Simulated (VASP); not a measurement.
# Ga: accuracy against cost in the plane-wave cutoff and smearing, part 2 of 4

Aim: find what the plane-wave cutoff and smearing change for Ga, and what they cost. The atoms are off their equilibrium sites, so that forces can be compared too. The series runs use PBE. The atoms of the start are displaced at random from the sites of a Cmce cell.

VASP 6.6.1; PBE; plane waves and PAW (Ga_d).

Still holding for the runs below: The k-mesh is coarse for a metal.

So far. Step 6 (Plane-wave cutoff: ENCUT = 330): Against the run before the energy moves by -3.36 meV an atom and the pressure by +1.07 GPa, after 13 cycles in 7.2 s.

### Step 7. Plane-wave cutoff: ENCUT = 370

Input file INCAR:

```
SYSTEM = Ga
PREC = Accurate
ENCUT = 370
EDIFF = 1E-06
NELM = 100
ISMEAR = -1
SIGMA = 0.05
LREAL = .FALSE.
ALGO = Normal
GGA = PE
NBANDS = 32
LORBIT = 11
LWAVE = .FALSE.
LCHARG = .FALSE.
KPAR = 4
ISIF = 2
```

Input file POSCAR:

```
Ga
1.0
    2.2553500000     -3.8224000000      0.0000000000
    2.2553500000      3.8224000000      0.0000000000
    0.0000000000      0.0000000000      4.5167000000
Ga
4
Direct
    0.8465760000      0.1461030000      0.9272390000
    0.3506210000      0.6505590000      0.5838890000
    0.1452230000      0.8364090000      0.0772870000
    0.6538620000      0.3430460000      0.4257730000
```

Input file KPOINTS:

```
Automatic mesh
0
Gamma
5 5 4
0 0 0
```

The projector-augmented-wave data sets are Ga_d (PBE family, release 64).

Command:

```console
mpirun -np 4 vasp_std
```

The program printed:

```text
[... set-up lines as in an earlier step ...]
 entering main loop
       N       E                     dE             d eps       ncg     rms          rms(c)
DAV:   1     0.317457889326E+03    0.31746E+03   -0.21516E+04  3296   0.254E+03
DAV:   2     0.238869380072E+02   -0.29357E+03   -0.28783E+03  3472   0.482E+02
DAV:   3    -0.108306263909E+02   -0.34718E+02   -0.34491E+02  3760   0.136E+02
DAV:   4    -0.117302544018E+02   -0.89963E+00   -0.89800E+00  3600   0.266E+01
[...]
DAV:  11    -0.116498825738E+02   -0.11162E-04   -0.12644E-04  4080   0.157E-01    0.610E-03
DAV:  12    -0.116498836439E+02   -0.10701E-05   -0.19028E-05  3592   0.128E-01    0.274E-03
DAV:  13    -0.116498838976E+02   -0.25378E-06   -0.41866E-06  3104   0.593E-02
   1 F= -.11649884E+02 E0= -.11646545E+02  d E =-.667721E-02
```

Wall time 7.6 s (4 MPI ranks of Intel Xeon 6975P-C (Granite Rapids), shared host); peak memory 0.71 GiB.

Parts of OUTCAR (step 7):

```text
  Total        0.4967228      1.8753913      0.3851884      0.0504804      0.0288014     -0.0248042
  in kB       10.2193514     38.5834580      7.9246939      1.0385605      0.5925479     -0.5103110
  external PRESSURE =      18.9091678 kB  Pullay stress =       0.0000000 kB

 POSITION                                       TOTAL-FORCE (eV/Angst)
 -----------------------------------------------------------------------------------
      2.23884     -2.67749      4.18806         0.013598      0.580180     -0.160049
      2.25801      1.14648      2.63725        -0.010560      0.464440      0.039785
      2.21392      2.64199      0.34908         0.059900     -0.586329      0.240597
      2.24838     -1.18806      1.92309        -0.062939     -0.458291     -0.120333
 -----------------------------------------------------------------------------------
    total drift:                                0.001008      0.001943     -0.000908

  FREE ENERGIE OF THE ION-ELECTRON SYSTEM (eV)
  ---------------------------------------------------
  free  energy   TOTEN  =       -11.6498838976 eV

  energy  without entropy=      -11.6432066865  energy(sigma->0) =      -11.64654529

[... 1 part as in an earlier step ...]

[... 2 further parts left out ...]
[key lines of the parts left out:]
E-fermi :   5.1535
```

Against the run before the energy moves by +1.68 meV an atom and the pressure by -0.33 GPa, after 13 cycles in 7.6 s.

### Step 8. Plane-wave cutoff: ENCUT = 450

INCAR, as its differences from that of step 7:

```diff
@@ -2,3 +2,3 @@
 PREC = Accurate
-ENCUT = 370
+ENCUT = 450
 EDIFF = 1E-06
```

POSCAR is that of step 7.

KPOINTS is that of step 7.

Command:

```console
mpirun -np 4 vasp_std
```

The program printed:

```text
[... set-up lines as in an earlier step ...]
 entering main loop
       N       E                     dE             d eps       ncg     rms          rms(c)
DAV:   1     0.339701890435E+03    0.33970E+03   -0.23941E+04  3328   0.282E+03
DAV:   2     0.268640342408E+02   -0.31284E+03   -0.30727E+03  3392   0.529E+02
DAV:   3    -0.107146548273E+02   -0.37579E+02   -0.37240E+02  3720   0.144E+02
DAV:   4    -0.117303662920E+02   -0.10157E+01   -0.10134E+01  3672   0.282E+01
[...]
DAV:  11    -0.116519280198E+02   -0.12245E-04   -0.13394E-04  4128   0.162E-01    0.612E-03
DAV:  12    -0.116519291623E+02   -0.11425E-05   -0.19803E-05  3520   0.127E-01    0.271E-03
DAV:  13    -0.116519294535E+02   -0.29116E-06   -0.44212E-06  3152   0.588E-02
   1 F= -.11651929E+02 E0= -.11648588E+02  d E =-.668367E-02
```

Run time: 8 s. Hardware: 4 MPI ranks; peak memory 0.86 GiB.

From OUTCAR (step 8):

```text
  Total        0.6196678      1.9986355      0.5083504      0.0508521      0.0277535     -0.0250363
  in kB       12.7487679     41.1190295     10.4585734      1.0462073      0.5709890     -0.5150851
  external PRESSURE =      21.4421236 kB  Pullay stress =       0.0000000 kB

 POSITION                                       TOTAL-FORCE (eV/Angst)
 -----------------------------------------------------------------------------------
      2.23884     -2.67749      4.18806         0.012950      0.581267     -0.159909
      2.25801      1.14648      2.63725        -0.010363      0.464405      0.041163
      2.21392      2.64199      0.34908         0.060264     -0.586581      0.239025
      2.24838     -1.18806      1.92309        -0.062852     -0.459091     -0.120279
 -----------------------------------------------------------------------------------
    total drift:                                0.000043     -0.001887      0.001086

  FREE ENERGIE OF THE ION-ELECTRON SYSTEM (eV)
  ---------------------------------------------------
  free  energy   TOTEN  =       -11.6519294535 eV

  energy  without entropy=      -11.6452457856  energy(sigma->0) =      -11.64858762

[... 1 part as in an earlier step ...]

[... 2 further parts left out ...]
[key lines of the parts left out:]
E-fermi :   5.1541
```

Against the run before the energy moves by -0.51 meV an atom and the pressure by +0.25 GPa, after 13 cycles in 8 s.

### Step 9. Plane-wave cutoff: ENCUT = 570

INCAR, as its differences from that of step 8:

```diff
@@ -2,3 +2,3 @@
 PREC = Accurate
-ENCUT = 450
+ENCUT = 570
 EDIFF = 1E-06
```

POSCAR is that of step 8.

KPOINTS is that of step 8.

Command:

```console
mpirun -np 4 vasp_std
```

The program printed:

```text
[... set-up lines as in an earlier step ...]
 entering main loop
       N       E                     dE             d eps       ncg     rms          rms(c)
DAV:   1     0.369052636202E+03    0.36905E+03   -0.27268E+04  3312   0.324E+03
DAV:   2     0.309481259356E+02   -0.33810E+03   -0.33124E+03  3384   0.585E+02
DAV:   3    -0.105275009115E+02   -0.41476E+02   -0.41164E+02  3728   0.157E+02
DAV:   4    -0.117297645270E+02   -0.12023E+01   -0.11974E+01  3720   0.308E+01
[...]
DAV:  11    -0.116535233186E+02   -0.10735E-04   -0.12629E-04  4016   0.175E-01    0.611E-03
DAV:  12    -0.116535249272E+02   -0.16087E-05   -0.24192E-05  3640   0.137E-01    0.288E-03
DAV:  13    -0.116535253430E+02   -0.41576E-06   -0.60079E-06  3544   0.673E-02
   1 F= -.11653525E+02 E0= -.11650183E+02  d E =-.668524E-02
```

The job ended after 13 s (4 MPI ranks; peak memory 1.1 GiB).

Parts of OUTCAR (step 9):

```text
  Total        0.6884839      2.0669209      0.5775439      0.0509223      0.0280221     -0.0249669
  in kB       14.1645591     42.5239027     11.8821289      1.0476517      0.5765141     -0.5136570
  external PRESSURE =      22.8568636 kB  Pullay stress =       0.0000000 kB

 POSITION                                       TOTAL-FORCE (eV/Angst)
 -----------------------------------------------------------------------------------
      2.23884     -2.67749      4.18806         0.012798      0.581087     -0.159931
      2.25801      1.14648      2.63725        -0.010193      0.464972      0.040628
      2.21392      2.64199      0.34908         0.060218     -0.586794      0.239333
      2.24838     -1.18806      1.92309        -0.062823     -0.459265     -0.120029
 -----------------------------------------------------------------------------------
    total drift:                                0.000001      0.000961      0.000649

  FREE ENERGIE OF THE ION-ELECTRON SYSTEM (eV)
  ---------------------------------------------------
  free  energy   TOTEN  =       -11.6535253430 eV

  energy  without entropy=      -11.6468401000  energy(sigma->0) =      -11.65018272

[... 1 part as in an earlier step ...]

[... 2 further parts left out ...]
[key lines of the parts left out:]
E-fermi :   5.1542
```

Against the run before the energy moves by -0.40 meV an atom and the pressure by +0.14 GPa, after 13 cycles in 13 s.

### Step 10. The plane-wave cutoff series as a table

This step: convergence of PBE results with the cutoff; plane waves and PAW (VASP 6.6.1).

This step runs nothing: it gathers the runs above.

Differences are taken from the run with ENCUT = 570. Results of the series, by row:

```
    setting     status  energy less the reference (meV/atom)  pressure (GPa)  largest force difference (meV/Å)  SCF cycles  wall time (s)
ENCUT = 170  converged                                  2469          -216.5                             560.1          12            3.2
ENCUT = 210  converged                                 220.5          -42.47                             76.29          13            3.6
ENCUT = 250  converged                                 17.15          -5.174                             4.077          13              4
ENCUT = 280  converged                                  2.59           1.158                             2.051          13            4.8
ENCUT = 330  converged                               -0.7666           2.223                             1.402          13            7.2
ENCUT = 370  converged                                0.9094           1.891                             1.264          13            7.6
ENCUT = 450  converged                                0.3988           2.144                             0.567          13              8
ENCUT = 570  converged                                     0           2.286                                 0          13           12.6
```

### Step 11. Smearing: ISMEAR = 0, SIGMA = 0.01

This step: PBE; plane waves and PAW (Ga_d) (VASP 6.6.1).

Smearing steadies the sum over the Fermi surface at the price of an entropy term.

INCAR, as its differences from that of step 9:

```diff
@@ -2,7 +2,7 @@
 PREC = Accurate
-ENCUT = 570
+ENCUT = 400
 EDIFF = 1E-06
 NELM = 100
-ISMEAR = -1
-SIGMA = 0.05
+ISMEAR = 0
+SIGMA = 0.01
 LREAL = .FALSE.
```

POSCAR is that of step 9.

KPOINTS is that of step 9.

Command:

```console
mpirun -np 4 vasp_std
```

The program printed:

```text
[... set-up lines as in an earlier step ...]
 entering main loop
       N       E                     dE             d eps       ncg     rms          rms(c)
DAV:   1     0.327645997487E+03    0.32765E+03   -0.22457E+04  3328   0.266E+03
DAV:   2     0.254961892565E+02   -0.30215E+03   -0.29616E+03  3408   0.505E+02
DAV:   3    -0.107556077224E+02   -0.36252E+02   -0.35964E+02  3720   0.139E+02
DAV:   4    -0.117257302126E+02   -0.97012E+00   -0.96930E+00  3624   0.274E+01
DAV:   5    -0.117462981035E+02   -0.20568E-01   -0.20566E-01  3984   0.401E+00    0.254E+00
DAV:   6    -0.116633512794E+02    0.82947E-01   -0.20242E-01  3944   0.627E+00    0.140E+00
DAV:   7    -0.116467532684E+02    0.16598E-01   -0.62335E-02  4632   0.283E+00    0.305E-01
DAV:   8    -0.116456405031E+02    0.11128E-02   -0.14727E-02  3560   0.158E+00    0.497E-02
DAV:   9    -0.116458114850E+02   -0.17098E-03   -0.15414E-03  3760   0.128E+00    0.290E-02
DAV:  10    -0.116458448381E+02   -0.33353E-04   -0.28563E-04  3920   0.474E-01    0.121E-02
DAV:  11    -0.116458577597E+02   -0.12922E-04   -0.11542E-04  5464   0.135E-01    0.565E-03
DAV:  12    -0.116458584587E+02   -0.69901E-06   -0.12149E-05  4616   0.816E-02    0.159E-03
DAV:  13    -0.116458593588E+02   -0.90007E-06   -0.11575E-05  3456   0.431E-02    0.146E-03
DAV:  14    -0.116458592595E+02    0.99324E-07   -0.53228E-07  1800   0.282E-02
   1 F= -.11645859E+02 E0= -.11645847E+02  d E =-.245896E-04
```

It took 10 s on 4 MPI ranks; peak memory 0.79 GiB.

From OUTCAR (step 11):

```text
   ENCUT  =  400.0 eV  29.40 Ry    5.42 a.u.   7.24  7.24  7.37*2*pi/ulx,y,z

   NELECT =      52.0000    total number of electrons

 E-fermi :   5.1542

 k-point     1 :       0.0000    0.0000    0.0000
  band No.  band energies     occupation
    ...
     22       0.7465      2.00000
     23       1.4334      2.00000
     24       3.4298      2.00000
     25       3.5379      2.00000
     26       4.2046      2.00000
     27       6.0186      0.00000
     28       6.0369      0.00000
     29       6.0673      0.00000
     30      10.2191      0.00000
     31      10.5391      0.00000
    ...

  Total        0.5145883      1.9353648      0.5394938      0.0491458      0.0469186     -0.0531050
  in kB       10.5869081     39.8173258     11.0993032      1.0111031      0.9652812     -1.0925581
  external PRESSURE =      20.5011791 kB  Pullay stress =       0.0000000 kB

 POSITION                                       TOTAL-FORCE (eV/Angst)
 -----------------------------------------------------------------------------------
      2.23884     -2.67749      4.18806         0.003460      0.565154     -0.148913
      2.25801      1.14648      2.63725        -0.018299      0.453842      0.012613
      2.21392      2.64199      0.34908         0.063389     -0.570427      0.244752
      2.24838     -1.18806      1.92309        -0.048551     -0.448568     -0.108451
 -----------------------------------------------------------------------------------
    total drift:                               -0.000065     -0.000291     -0.001384

  FREE ENERGIE OF THE ION-ELECTRON SYSTEM (eV)
  ---------------------------------------------------
  free  energy   TOTEN  =       -11.6458592595 eV

  energy  without entropy=      -11.6458346698  energy(sigma->0) =      -11.64584696

[... 5 parts as in an earlier step ...]

[... 11 further parts left out ...]
```

Numbers from this step:

```
SCF cycles : 14
pressure   : 2.050 GPa
```

The series starts at -2.9115 eV an atom and 2.05 GPa, after 14 cycles in 10 s. The entropy term T·S comes to 0.01 meV an atom in size.

### Step 12. Smearing: ISMEAR = 0, SIGMA = 0.05

INCAR, as its differences from that of step 11:

```diff
@@ -6,3 +6,3 @@
 ISMEAR = 0
-SIGMA = 0.01
+SIGMA = 0.05
 LREAL = .FALSE.
```

POSCAR is that of step 11.

KPOINTS is that of step 11.

Command:

```console
mpirun -np 4 vasp_std
```

The program printed:

```text
[... set-up lines as in an earlier step ...]
 entering main loop
       N       E                     dE             d eps       ncg     rms          rms(c)
DAV:   1     0.327645437244E+03    0.32765E+03   -0.22457E+04  3328   0.266E+03
DAV:   2     0.254958176472E+02   -0.30215E+03   -0.29618E+03  3408   0.505E+02
DAV:   3    -0.107566130206E+02   -0.36252E+02   -0.35963E+02  3720   0.139E+02
DAV:   4    -0.117265139948E+02   -0.96990E+00   -0.96912E+00  3624   0.274E+01
[...]
DAV:  11    -0.116465432187E+02   -0.96414E-05   -0.10821E-04  4088   0.151E-01    0.604E-03
DAV:  12    -0.116465443836E+02   -0.11649E-05   -0.17997E-05  3552   0.118E-01    0.292E-03
DAV:  13    -0.116465444553E+02   -0.71735E-07   -0.31783E-06  2816   0.673E-02
   1 F= -.11646544E+02 E0= -.11645854E+02  d E =-.138156E-02
```

It took 9.4 s on 4 MPI ranks; peak memory 0.76 GiB; 35 s of CPU time.

OUTCAR, selected parts (step 12):

```text
  Total        0.4994140      1.8938135      0.4386189      0.0576736      0.0317352     -0.0361598
  in kB       10.2747188     38.9624696      9.0239482      1.1865501      0.6529057     -0.7439364
  external PRESSURE =      19.4203789 kB  Pullay stress =       0.0000000 kB

 POSITION                                       TOTAL-FORCE (eV/Angst)
 -----------------------------------------------------------------------------------
      2.23884     -2.67749      4.18806         0.015356      0.575139     -0.152006
      2.25801      1.14648      2.63725        -0.007813      0.454020      0.031261
      2.21392      2.64199      0.34908         0.054876     -0.580368      0.233893
      2.24838     -1.18806      1.92309        -0.062419     -0.448791     -0.113147
 -----------------------------------------------------------------------------------
    total drift:                               -0.000022     -0.000200     -0.001148

  FREE ENERGIE OF THE ION-ELECTRON SYSTEM (eV)
  ---------------------------------------------------
  free  energy   TOTEN  =       -11.6465444553 eV

  energy  without entropy=      -11.6451628978  energy(sigma->0) =      -11.64585368

[... 2 parts as in an earlier step ...]

[... 1 further part left out ...]
[key lines of the parts left out:]
E-fermi :   5.1542
```

Against the run before the energy at zero width stays within 0.01 meV an atom; the pressure moves by -0.11 GPa, after 13 cycles in 9.4 s. The entropy term T·S comes to 0.35 meV an atom in size.

### Step 13. Smearing: ISMEAR = 0, SIGMA = 0.1

INCAR, as its differences from that of step 12:

```diff
@@ -6,3 +6,3 @@
 ISMEAR = 0
-SIGMA = 0.05
+SIGMA = 0.1
 LREAL = .FALSE.
```

POSCAR is that of step 12.

KPOINTS is that of step 12.

Command:

```console
mpirun -np 4 vasp_std
```

The program printed:

```text
[... set-up lines as in an earlier step ...]
 entering main loop
       N       E                     dE             d eps       ncg     rms          rms(c)
DAV:   1     0.327644203642E+03    0.32764E+03   -0.22457E+04  3328   0.266E+03
DAV:   2     0.254937946229E+02   -0.30215E+03   -0.29620E+03  3408   0.505E+02
DAV:   3    -0.107587754069E+02   -0.36253E+02   -0.35961E+02  3720   0.139E+02
DAV:   4    -0.117284816302E+02   -0.96971E+00   -0.96893E+00  3624   0.274E+01
[...]
DAV:  11    -0.116484576332E+02   -0.10585E-04   -0.12458E-04  4024   0.174E-01    0.620E-03
DAV:  12    -0.116484591164E+02   -0.14832E-05   -0.23312E-05  3560   0.137E-01    0.288E-03
DAV:  13    -0.116484595543E+02   -0.43786E-06   -0.61443E-06  3632   0.650E-02
   1 F= -.11648460E+02 E0= -.11646099E+02  d E =-.472134E-02
```

Wall time 9.4 s (4 MPI ranks); peak memory 0.78 GiB; 36 s of CPU time.

From OUTCAR (step 13):

```text
  Total        0.4942885      1.8771403      0.3928252      0.0526350      0.0260559     -0.0263759
  in kB       10.1692705     38.6194410      8.0818096      1.0828899      0.5360622     -0.5426452
  external PRESSURE =      18.9568404 kB  Pullay stress =       0.0000000 kB

 POSITION                                       TOTAL-FORCE (eV/Angst)
 -----------------------------------------------------------------------------------
      2.23884     -2.67749      4.18806         0.013759      0.579553     -0.158152
      2.25801      1.14648      2.63725        -0.008730      0.461202      0.040204
      2.21392      2.64199      0.34908         0.058434     -0.584758      0.236025
      2.24838     -1.18806      1.92309        -0.063464     -0.455997     -0.118076
 -----------------------------------------------------------------------------------
    total drift:                               -0.000087     -0.000261     -0.001160

  FREE ENERGIE OF THE ION-ELECTRON SYSTEM (eV)
  ---------------------------------------------------
  free  energy   TOTEN  =       -11.6484595543 eV

  energy  without entropy=      -11.6437382118  energy(sigma->0) =      -11.64609888

[... 2 parts as in an earlier step ...]

[... 1 further part left out ...]
[key lines of the parts left out:]
E-fermi :   5.1531
```

Against the run before the energy at zero width moves by -0.06 meV an atom and the pressure by -0.05 GPa, after 13 cycles in 9.4 s. The entropy term T·S comes to 1.18 meV an atom in size.

(Part 2 of 4 ends here.)

[Lines on the potential files, build, host, timing and source positions are cut from VASP's logs without a mark.]

[Logs are printed without paths, hosts, clocks, repeated set-up lines and the standing remarks that a program may print on its own settings, such as how far it seeks lower states.]

[Hosts, paths, dates, database ids (printed as entryN), source tags and the programs' standing remarks are cut or masked in the printed files.]

[A measured line is paired with the nearest computed mode of its activity, which favours agreement.]

[In band tables of VASP the shares of atoms and orbitals are scaled to a sum of 1 inside the atoms' spheres.]
